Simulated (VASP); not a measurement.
# Al3GaN4 in VASP: notebook

The runs below take Al3GaN4 through single point, with revPBE, PBE, PBEsol.

Everything below comes from runs of VASP 6.6.1. Logs are shortened: lines on timing, memory, paths and dates and some standing lists are left out, and cuts for length are marked.

### Step 1. The cell of the first run

The structure is tetragonal, space group P-42m (No. 111). Conventional cell: a = 4.054 Å, b = 4.054 Å, c = 4.231 Å, α = 90.00°, β = 90.00°, γ = 90.00°. Al (site symmetry -42m) has 4 N at 1.77 Å within 2.4 Å. Al (site symmetry 222) has 4 N at 1.77 Å within 2.3 Å. Ga (site symmetry -42m) has 4 N at 1.82 Å within 2.4 Å. N (site symmetry m) has 3 Al at 1.77 Å and 1 Ga at 1.82 Å within 2.3 Å.

### Step 2. Single point, revPBE

File INCAR:

```
SYSTEM = Al3GaN4
PREC     = Accurate       ! precision mode
ENCUT    = 600            ! plane-wave cutoff, eV
EDIFF    = 1E-6           ! SCF threshold, eV
ISMEAR   = 0              ! smearing method
SIGMA    = 0.05           ! smearing width, eV
LREAL    = .FALSE.        ! projectors in reciprocal space
LASPH    = .TRUE.         ! aspherical terms in the spheres
NELM     = 120            ! most SCF steps
ALGO     = Normal         ! electronic algorithm
ISIF     = 2              ! what is computed and relaxed
LWAVE    = .FALSE.        ! write WAVECAR
LCHARG   = .TRUE.         ! write CHGCAR
GGA      = RE             ! functional
LELF     = .TRUE.         ! ELF
LVHAR    = .TRUE.       
NBANDS   = 31             ! bands
GGA_COMPAT= .FALSE.
```

File KPOINTS:

```
regular mesh
0
G
  6 6 6
  0 0 0
```

File POSCAR:

```
Al3GaN4
1.0
    4.0544352532      0.0000000000      0.0000000000
    0.0000000000      4.0544352532      0.0000000000
    0.0000000000      0.0000000000      4.2307150468
Al Ga N
3 1 4
Direct
    0.5000000000      0.5000000000      0.0000000000
    0.5000000000      0.0000000000      0.5000000000
    0.0000000000      0.5000000000      0.5000000000
    0.0000000000      0.0000000000      0.0000000000
    0.7447077174      0.7447077174      0.2552922826
    0.7447077174      0.2552922826      0.7447077174
    0.2552922826      0.7447077174      0.7447077174
    0.2552922826      0.2552922826      0.2552922826
```

Potentials or basis: VASP PAW PBE potentials, release 64 (Al, Ga_d, N).

On the command line:

```sh
cat potpaw_PBE.64/Al/POTCAR potpaw_PBE.64/Ga_d/POTCAR potpaw_PBE.64/N/POTCAR > POTCAR
mpirun -np 1 vasp_std > vasp.out
```

OUTCAR:

```text
SYSTEM = Al3GaN4
   PREC = Accurate
   ENCUT = 600
   EDIFF = 1E-6
   ISMEAR = 0
   LREAL = .FALSE.
   LASPH = .TRUE.
   NELM = 120
   ISIF = 2
   GGA = RE

 ion  position               nearest neighbor table
   1  0.500  0.500  0.000-   5 1.77   6 1.77   7 1.77   8 1.77   4 2.87   4 2.87   4 2.87   4 2.87
                             3 2.93   2 2.93   3 2.93   2 2.93   3 2.93   2 2.93   3 2.93   2 2.93
   2  0.500  0.000  0.500-   5 1.77   6 1.77   7 1.77   8 1.77   3 2.87   3 2.87   3 2.87   3 2.87
                             4 2.93   1 2.93   1 2.93   1 2.93   4 2.93   4 2.93   4 2.93   1 2.93
   3  0.000  0.500  0.500-   5 1.77   6 1.77   7 1.77   8 1.77   2 2.87   2 2.87   2 2.87   2 2.87
                             4 2.93   1 2.93   4 2.93   4 2.93   1 2.93   4 2.93   1 2.93   1 2.93
   4  0.000  0.000  0.000-   5 1.82   6 1.82   7 1.82   8 1.82   1 2.87   1 2.87   1 2.87   1 2.87
                             3 2.93   2 2.93   3 2.93   3 2.93   3 2.93   2 2.93   2 2.93   2 2.93
   5  0.745  0.745  0.255-   2 1.77   3 1.77   1 1.77   4 1.82
   6  0.745  0.255  0.745-   2 1.77   3 1.77   1 1.77   4 1.82
   7  0.255  0.745  0.745-   2 1.77   3 1.77   1 1.77   4 1.82
   8  0.255  0.255  0.255-   2 1.77   3 1.77   1 1.77   4 1.82

  LATTYP: Found a simple tetragonal cell.
 ALAT       =     4.0544352532
 C/A-ratio  =     1.0434782609

  Lattice vectors:

 A1 = (   4.0544352532,   0.0000000000,   0.0000000000)
 A2 = (   0.0000000000,   4.0544352532,   0.0000000000)
 A3 = (   0.0000000000,   0.0000000000,   4.2307150468)

Analysis of symmetry for initial positions (statically):
=====================================================================
 Subroutine PRICEL returns:
 Original cell was already a primitive cell.

 Routine SETGRP: Setting up the symmetry group for a
 simple tetragonal supercell.

 Subroutine GETGRP returns: Found  8 space group operations
 (whereof  8 operations were pure point group operations)
 out of a pool of 16 trial point group operations.

The static configuration has the point symmetry D_2d.

Analysis of symmetry for dynamics (positions and initial velocities):
=====================================================================
 Subroutine PRICEL returns:
 Original cell was already a primitive cell.

 Routine SETGRP: Setting up the symmetry group for a
 simple tetragonal supercell.

 Subroutine GETGRP returns: Found  8 space group operations
 (whereof  8 operations were pure point group operations)
 out of a pool of 16 trial point group operations.

The dynamic configuration has the point symmetry D_2d.

 Subroutine INISYM returns: Found  8 space group operations
 (whereof  8 operations are pure point group operations),
 and found     1 'primitive' translations

----------------------------------------------------------------------------------------

                                     Primitive cell

  volume of cell :      69.5464

  direct lattice vectors                    reciprocal lattice vectors
     4.054435253  0.000000000  0.000000000     0.246643475  0.000000000  0.000000000
     0.000000000  4.054435253  0.000000000     0.000000000  0.246643475  0.000000000
     0.000000000  0.000000000  4.230715047     0.000000000  0.000000000  0.236366664

  length of vectors
     4.054435253  4.054435253  4.230715047     0.246643475  0.246643475  0.236366664

  position of ions in fractional coordinates (direct lattice)
     0.500000000  0.500000000  0.000000000
     0.500000000  0.000000000  0.500000000
     0.000000000  0.500000000  0.500000000
     0.000000000  0.000000000  0.000000000
     0.744707717  0.744707717  0.255292283
     0.744707717  0.255292283  0.744707717
     0.255292283  0.744707717  0.744707717
     0.255292283  0.255292283  0.255292283

  ion indices of the primitive-cell ions
   primitive index   ion index
                 1           1
                 2           2
                 3           3
                 4           4
                 5           5
                 6           6
                 7           7
                 8           8

----------------------------------------------------------------------------------------

 KPOINTS: regular mesh

Automatic generation of k-mesh.
 Grid dimensions read from file:
 generate k-points for:    6    6    6

 Generating k-lattice:

  Cartesian coordinates                     Fractional coordinates (reciprocal lattice)
     0.041107246  0.000000000  0.000000000     0.166666667  0.000000000  0.000000000
     0.000000000  0.041107246  0.000000000     0.000000000  0.166666667  0.000000000
     0.000000000  0.000000000  0.039394444     0.000000000  0.000000000  0.166666667

  Length of vectors
     0.041107246  0.041107246  0.039394444

  Shift w.r.t. Gamma in fractional coordinates (k-lattice)
     0.000000000  0.000000000  0.000000000

 Subroutine IBZKPT returns following result:
 ===========================================

 Found     40 irreducible k-points:

 Following reciprocal coordinates:
            Coordinates               Weight
  0.000000  0.000000  0.000000      1.000000
  0.166667  0.000000  0.000000      4.000000
  0.333333  0.000000  0.000000      4.000000
  0.500000  0.000000  0.000000      2.000000
  0.166667  0.166667  0.000000      4.000000
  0.333333  0.166667  0.000000      8.000000
[... 16 lines left out ...]
  0.333333  0.000000  0.333333      8.000000
  0.500000  0.000000  0.333333      4.000000
 [... further k-points ...]
   k-points           NKPTS =     40   k-points in BZ     NKDIM =     40   number of bands    NBANDS=     31
   number of dos      NEDOS =    301   number of ions     NIONS =      8
   total plane-waves  NPLWV =  36864
   dimension x,y,z NGX =    32 NGY =   32 NGZ =   36
   dimension x,y,z NGXF=    64 NGYF=   64 NGZF=   72
   ions per type =               3   1   4
   NGX,Y,Z   is equivalent  to a cutoff of  13.12, 13.12, 14.15 a.u.
   NGXF,Y,Z  is equivalent  to a cutoff of  26.24, 26.24, 28.29 a.u.
 SYSTEM =  Al3GaN4
   PREC   = accura    normal or accurate (medium, high low for compatibility)
   ISTART =      0    job   : 0-new  1-cont  2-samecut
   ICHARG =      2    charge: 1-file 2-atom 10-const
   ISPIN  =      1    spin polarized calculation?
   LNONCOLLINEAR =      F non collinear calculations
   LSORBIT =      F    spin-orbit coupling
   LASPH  =      T    aspherical Exc in radial PAW
   ENCUT  =  600.0 eV  44.10 Ry    6.64 a.u.   8.10  8.10  8.45*2*pi/ulx,y,z
   NELM   =    120;   NELMIN=  2; NELMDL= -5     # of ELM steps
   EDIFF  = 0.1E-05   stopping-criterion for ELM
   LREAL  =      F    real-space projection
   EDIFFG = 0.1E-04   stopping-criterion for IOM
   NSW    =      0    number of steps for IOM
   IBRION =     -1    ionic relax: 0-MD 1-quasi-New 2-CG
   NFREE  =      0    steps in history (QN), initial steepest desc. (CG)
   ISIF   =      2    stress and relaxation
   ISYM   =      2    0-nonsym 1-usesym 2-fastsym
   POTIM  = 0.5000    time-step for ionic-motion
   TEBEG  =    0.0;   TEEND  =   0.0 temperature during run
   PSTRESS=    0.0 pullay stress
   NELECT =      42.0000    total number of electrons
   NUPDOWN=      -1.0000    fix difference up-down
   EMIN   =  10.00;   EMAX   =-10.00  energy-range for DOS
   EFERMI =   0.00;   METHOD = LEGACY
   ISMEAR =     0;   SIGMA  =   0.05  broadening in eV -4-tet -1-fermi 0-gaus
   EFERMI_NEDOS =   21; number of points for ismear=-14 and -15
   IALGO  =     38    algorithm
   IMIX   =      4    mixing-type and parameters
     AMIX     =   0.40;   BMIX     =  1.00
     AMIX_MAG =   1.60;   BMIX_MAG =  1.00
  volume/ion in A,a.u.               =       8.69        58.67
  Fermi-wavevector in a.u.,A,eV,Ry     =   1.383778  2.614961 26.053001  1.914842
  Thomas-Fermi vector in A             =   2.508344
   LORBIT       =      0    0 simple, 1 ext, 2 COOP (PROOUT), +10 PAW based schemes
   GGA     = RE    functional components
   LHFCALC =     F    Hartree Fock is set to
   AEXX    =    0.0000 exact exchange contribution
   IVDW    =     0    specifies the selected vdW correction
   LEPSILON=     F    determine dielectric tensor
   LRPA    =     F    only Hartree local field effects (RPA)
 non-spin polarized calculation
 Gauss-broadening in eV      SIGMA  =   0.05
  energy-cutoff  :      600.00
  volume of cell :       69.55
 maximum number of plane-waves:      2384
   NGX = 17   NGY = 17   NGZ = 17

 number of electron      42.0000004 magnetization

 Free energy of the ion-electron system (eV)
  ---------------------------------------------------
  ext. energy  EPLUGINS =         0.00000000
  ---------------------------------------------------
  free energy    TOTEN  =       -50.69855032 eV

  energy without entropy =      -50.69855032  energy(sigma->0) =      -50.69855032

 E-fermi :   8.4455     XC(G=0): -12.0280

 val. band max:        8.1319707142   @ k =   0.1667   0.1667   0.0000
 cond. band min:      11.5474706079   @ k =   0.0000   0.0000   0.0000
 fundamental gap:      3.4154998938
 Fermi energy:         8.4454548073

 k-point     1 :       0.0000    0.0000    0.0000
  band No.  band energies     occupation
      1      -8.6479      2.00000
      2      -6.0280      2.00000
      3      -5.9427      2.00000
      4      -5.9427      2.00000
      5      -4.5634      2.00000
      6      -4.5512      2.00000
[... 23 lines left out ...]
     30      22.0004      0.00000
     31      22.0480      0.00000

 k-point     2 :       0.1667    0.0000    0.0000
  band No.  band energies     occupation
      1      -8.4805      2.00000
      2      -6.0855      2.00000
      3      -6.0320      2.00000
      4      -5.9548      2.00000
      5      -4.5553      2.00000
      6      -4.5439      2.00000
[... 23 lines left out ...]
     30      22.0726      0.00000
     31      22.3847      0.00000

 k-point     3 :       0.3333    0.0000    0.0000
  band No.  band energies     occupation
      1      -8.0021      2.00000
      2      -6.5641      2.00000
      3      -6.0385      2.00000
      4      -5.9797      2.00000
      5      -4.5429      2.00000
      6      -4.5229      2.00000
[... 23 lines left out ...]
     30      22.0053      0.00000
     31      22.5503      0.00000

 k-point     4 :       0.5000    0.0000    0.0000
  band No.  band energies     occupation
      1      -7.3372      2.00000
      2      -7.2569      2.00000
      3      -6.0405      2.00000
      4      -5.9930      2.00000
      5      -4.5374      2.00000
      6      -4.4942      2.00000
[... 23 lines left out ...]
     30      20.8006      0.00000
     31      22.0174      0.00000

 k-point     5 :       0.1667    0.1667    0.0000
  band No.  band energies     occupation
      1      -8.3185      2.00000
      2      -6.1055      2.00000
      3      -6.0624      2.00000
      4      -6.0379      2.00000
      5      -4.5448      2.00000
      6      -4.5381      2.00000
[... 23 lines left out ...]
     30      22.2649      0.00000
     31      22.3982      0.00000
[... 542 lines left out ...]
     30      21.0847      0.00000
     31      21.9254      0.00000

 k-point    22 :       0.1667    0.0000    0.3333
  band No.  band energies     occupation
      1      -7.9049      2.00000
      2      -6.6215      2.00000
      3      -6.0682      2.00000
      4      -5.9896      2.00000
      5      -4.5441      2.00000
      6      -4.5171      2.00000
[... 23 lines left out ...]
     30      20.6729      0.00000
     31      21.4518      0.00000

 k-point    23 :       0.3333    0.0000    0.3333
  band No.  band energies     occupation
      1      -7.4973      2.00000
      2      -6.4667      2.00000
      3      -6.3892      2.00000
      4      -6.0662      2.00000
      5      -4.5252      2.00000
      6      -4.4927      2.00000
[... 23 lines left out ...]
     30      19.9727      0.00000
     31      21.1007      0.00000

 k-point    24 :       0.5000    0.0000    0.3333
  band No.  band energies     occupation
      1      -7.0022      2.00000
      2      -6.8502      2.00000
      3      -6.3406      2.00000
      4      -6.1496      2.00000
      5      -4.5152      2.00000
      6      -4.4633      2.00000
[... 23 lines left out ...]
     30      20.0986      0.00000
     31      20.9551      0.00000

 [... further k-points ...]

------------------------ aborting loop because EDIFF is reached ----------------------------------------

  FORCE on cell =-STRESS in cart. coord.  units (eV):
  Direction    XX          YY          ZZ          XY          YZ          ZX
  --------------------------------------------------------------------------------------
  -------------------------------------------------------------------------------------
  Total       31.4345564     31.4345564     29.4608834      0.0000000      0.0000000      0.0000000
  in kB      724.1747942    724.1747942    678.7062264      0.0000000      0.0000000      0.0000000
  external PRESSURE =     709.0186049 kB  Pullay stress =       0.0000000 kB

 VOLUME and BASIS-vectors are now :
 -----------------------------------------------------------------------------
  energy-cutoff  :      600.00
  volume of cell :       69.55
      direct lattice vectors                 reciprocal lattice vectors
     4.054435253  0.000000000  0.000000000     0.246643475  0.000000000  0.000000000
     0.000000000  4.054435253  0.000000000     0.000000000  0.246643475  0.000000000
     0.000000000  0.000000000  4.230715047     0.000000000  0.000000000  0.236366664

 POSITION                                       TOTAL-FORCE (eV/Angst)
 -----------------------------------------------------------------------------------
      2.02722      2.02722      0.00000         0.000000     -0.000000      0.000000
      2.02722      0.00000      2.11536         0.000000     -0.000000      0.000000
      0.00000      2.02722      2.11536         0.000000     -0.000000      0.000000
      0.00000      0.00000      0.00000         0.000000     -0.000000      0.000000
      3.01937      3.01937      1.08007        -0.187385     -0.187385      0.106909
      3.01937      1.03507      3.15065        -0.187385      0.187385     -0.106909
      1.03507      3.01937      3.15065         0.187385     -0.187385     -0.106909
      1.03507      1.03507      1.08007         0.187385      0.187385      0.106909
 -----------------------------------------------------------------------------------
    total drift:                                0.000000      0.000000     -0.000000

  FREE ENERGIE OF THE ION-ELECTRON SYSTEM (eV)
  ---------------------------------------------------
  free  energy   TOTEN  =       -50.6985503180 eV

  energy  without entropy=      -50.6985503180  energy(sigma->0) =      -50.69855032
```

Wall time 2.1 min (1 thread of Intel Xeon 8481C, shared host); peak memory 0.24 GiB.

What came out:

| Property | Result |
| --- | --- |
| Free energy | -50.6986 eV |
| Pressure | 70.9 GPa |
| Largest force | 0.286 eV/Å |
| Band gap on the k mesh | 3.42 eV (least direct gap 3.47 eV) |

Forces in eV/Å, atoms in the order of the input:
```
Al   0.000  0.000  0.000
Al   0.000  0.000  0.000
Al   0.000  0.000  0.000
Ga   0.000  0.000  0.000
N   -0.187 -0.187  0.107
N   -0.187  0.187 -0.107
N    0.187 -0.187 -0.107
N    0.187  0.187  0.107
```

Levels at points of the mesh, in eV from the valence-band top:
| k point | band 19 | band 20 | band 21 | band 22 | band 23 | band 24 |
| --- | --- | --- | --- | --- | --- | --- |
| (0.00, 0.00, 0.00) | -0.25 | -0.05 | -0.05 | 3.42 | 3.42 | 3.70 |
| (0.50, 0.00, 0.00) | -1.62 | -1.25 | -1.19 | 6.59 | 6.69 | 6.74 |
| (0.50, 0.50, 0.00) | -0.48 | -0.45 | -0.45 | 8.49 | 8.49 | 8.74 |
| (0.00, 0.00, 0.50) | -1.39 | -0.96 | -0.96 | 6.26 | 6.26 | 6.47 |
| (0.50, 0.00, 0.50) | -0.86 | -0.79 | -0.75 | 8.22 | 8.27 | 8.46 |
| (0.50, 0.50, 0.50) | -0.53 | -0.30 | -0.30 | 7.32 | 8.64 | 8.65 |

Caveat: the cell stands under pressure; the PAW data sets were made with another functional, which shifts forces and pressure a little. A k mesh can miss the band edges.

### Step 3. Single point, PBE

This run uses another cell than the first one, of 11.13 Å³/atom.

File INCAR:

```
ALGO = Normal ; EDIFF = 1E-6
ENCUT = 600 ; GGA = PE
GGA_COMPAT = False ; ISIF = 2
ISMEAR = 0 ; LASPH = True
LCHARG = False ; LREAL = False
LWAVE = False ; NBANDS = 31
NELM = 120 ; PREC = Accurate
SIGMA = 0.05
```

File KPOINTS:

```
k-points
0
Gamma
  6 6 6
```

Edit POSCAR of step 2 so:

```diff
@@ -2,5 +2,5 @@
 1.0
-    4.0544352532      0.0000000000      0.0000000000
-    0.0000000000      4.0544352532      0.0000000000
-    0.0000000000      0.0000000000      4.2307150468
+    4.4069948404      0.0000000000      0.0000000000
+    0.0000000000      4.4069948404      0.0000000000
+    0.0000000000      0.0000000000      4.5832746340
 Al Ga N
```

Potentials or basis: VASP PAW PBE potentials, release 64 (Al, Ga_d, N).

On the command line:

```sh
cat potpaw_PBE.64/Al/POTCAR potpaw_PBE.64/Ga_d/POTCAR potpaw_PBE.64/N/POTCAR > POTCAR
mpirun -np 1 vasp_std > vasp.out
```

Wall time 3 min (1 thread of Intel Xeon 8481C, shared host); peak memory 0.29 GiB.

Results (log left out):

| Item | Value |
| --- | --- |
| Free energy | -56.6326 eV |
| Pressure | -3.6 GPa |
| Largest force | 0.138 eV/Å |
| Band gap on the k mesh | 3.09 eV (least direct gap 3.10 eV) |

Forces in eV/Å, atoms in the order of the input:
```
Al   0.000  0.000  0.000
Al   0.000  0.000  0.000
Al   0.000  0.000  0.000
Ga   0.000  0.000  0.000
N   -0.091 -0.091  0.050
N   -0.091  0.091 -0.050
N    0.091 -0.091 -0.050
N    0.091  0.091  0.050
```

Stress tensor (GPa, compression positive):
```
-1.70  0.00  0.00
 0.00 -1.70  0.00
 0.00  0.00 -7.48
```

Levels at points of the mesh, in eV from the valence-band top:
| k point | band 19 | band 20 | band 21 | band 22 | band 23 | band 24 |
| --- | --- | --- | --- | --- | --- | --- |
| (0.00, 0.00, 0.00) | -0.19 | -0.01 | -0.01 | 3.09 | 3.28 | 3.28 |
| (0.50, 0.00, 0.00) | -1.27 | -1.08 | -1.01 | 5.38 | 5.43 | 6.09 |
| (0.50, 0.50, 0.00) | -0.47 | -0.41 | -0.41 | 6.96 | 7.40 | 7.40 |
| (0.00, 0.00, 0.50) | -1.10 | -0.84 | -0.84 | 5.30 | 5.30 | 5.76 |
| (0.50, 0.00, 0.50) | -0.71 | -0.70 | -0.65 | 6.84 | 7.29 | 7.32 |
| (0.50, 0.50, 0.50) | -0.51 | -0.32 | -0.32 | 5.08 | 6.53 | 6.54 |

Caveat: the stress differs along the axes, from -7 to -2 GPa. A k mesh can miss the band edges.

(Continued in part 2 of 2.)
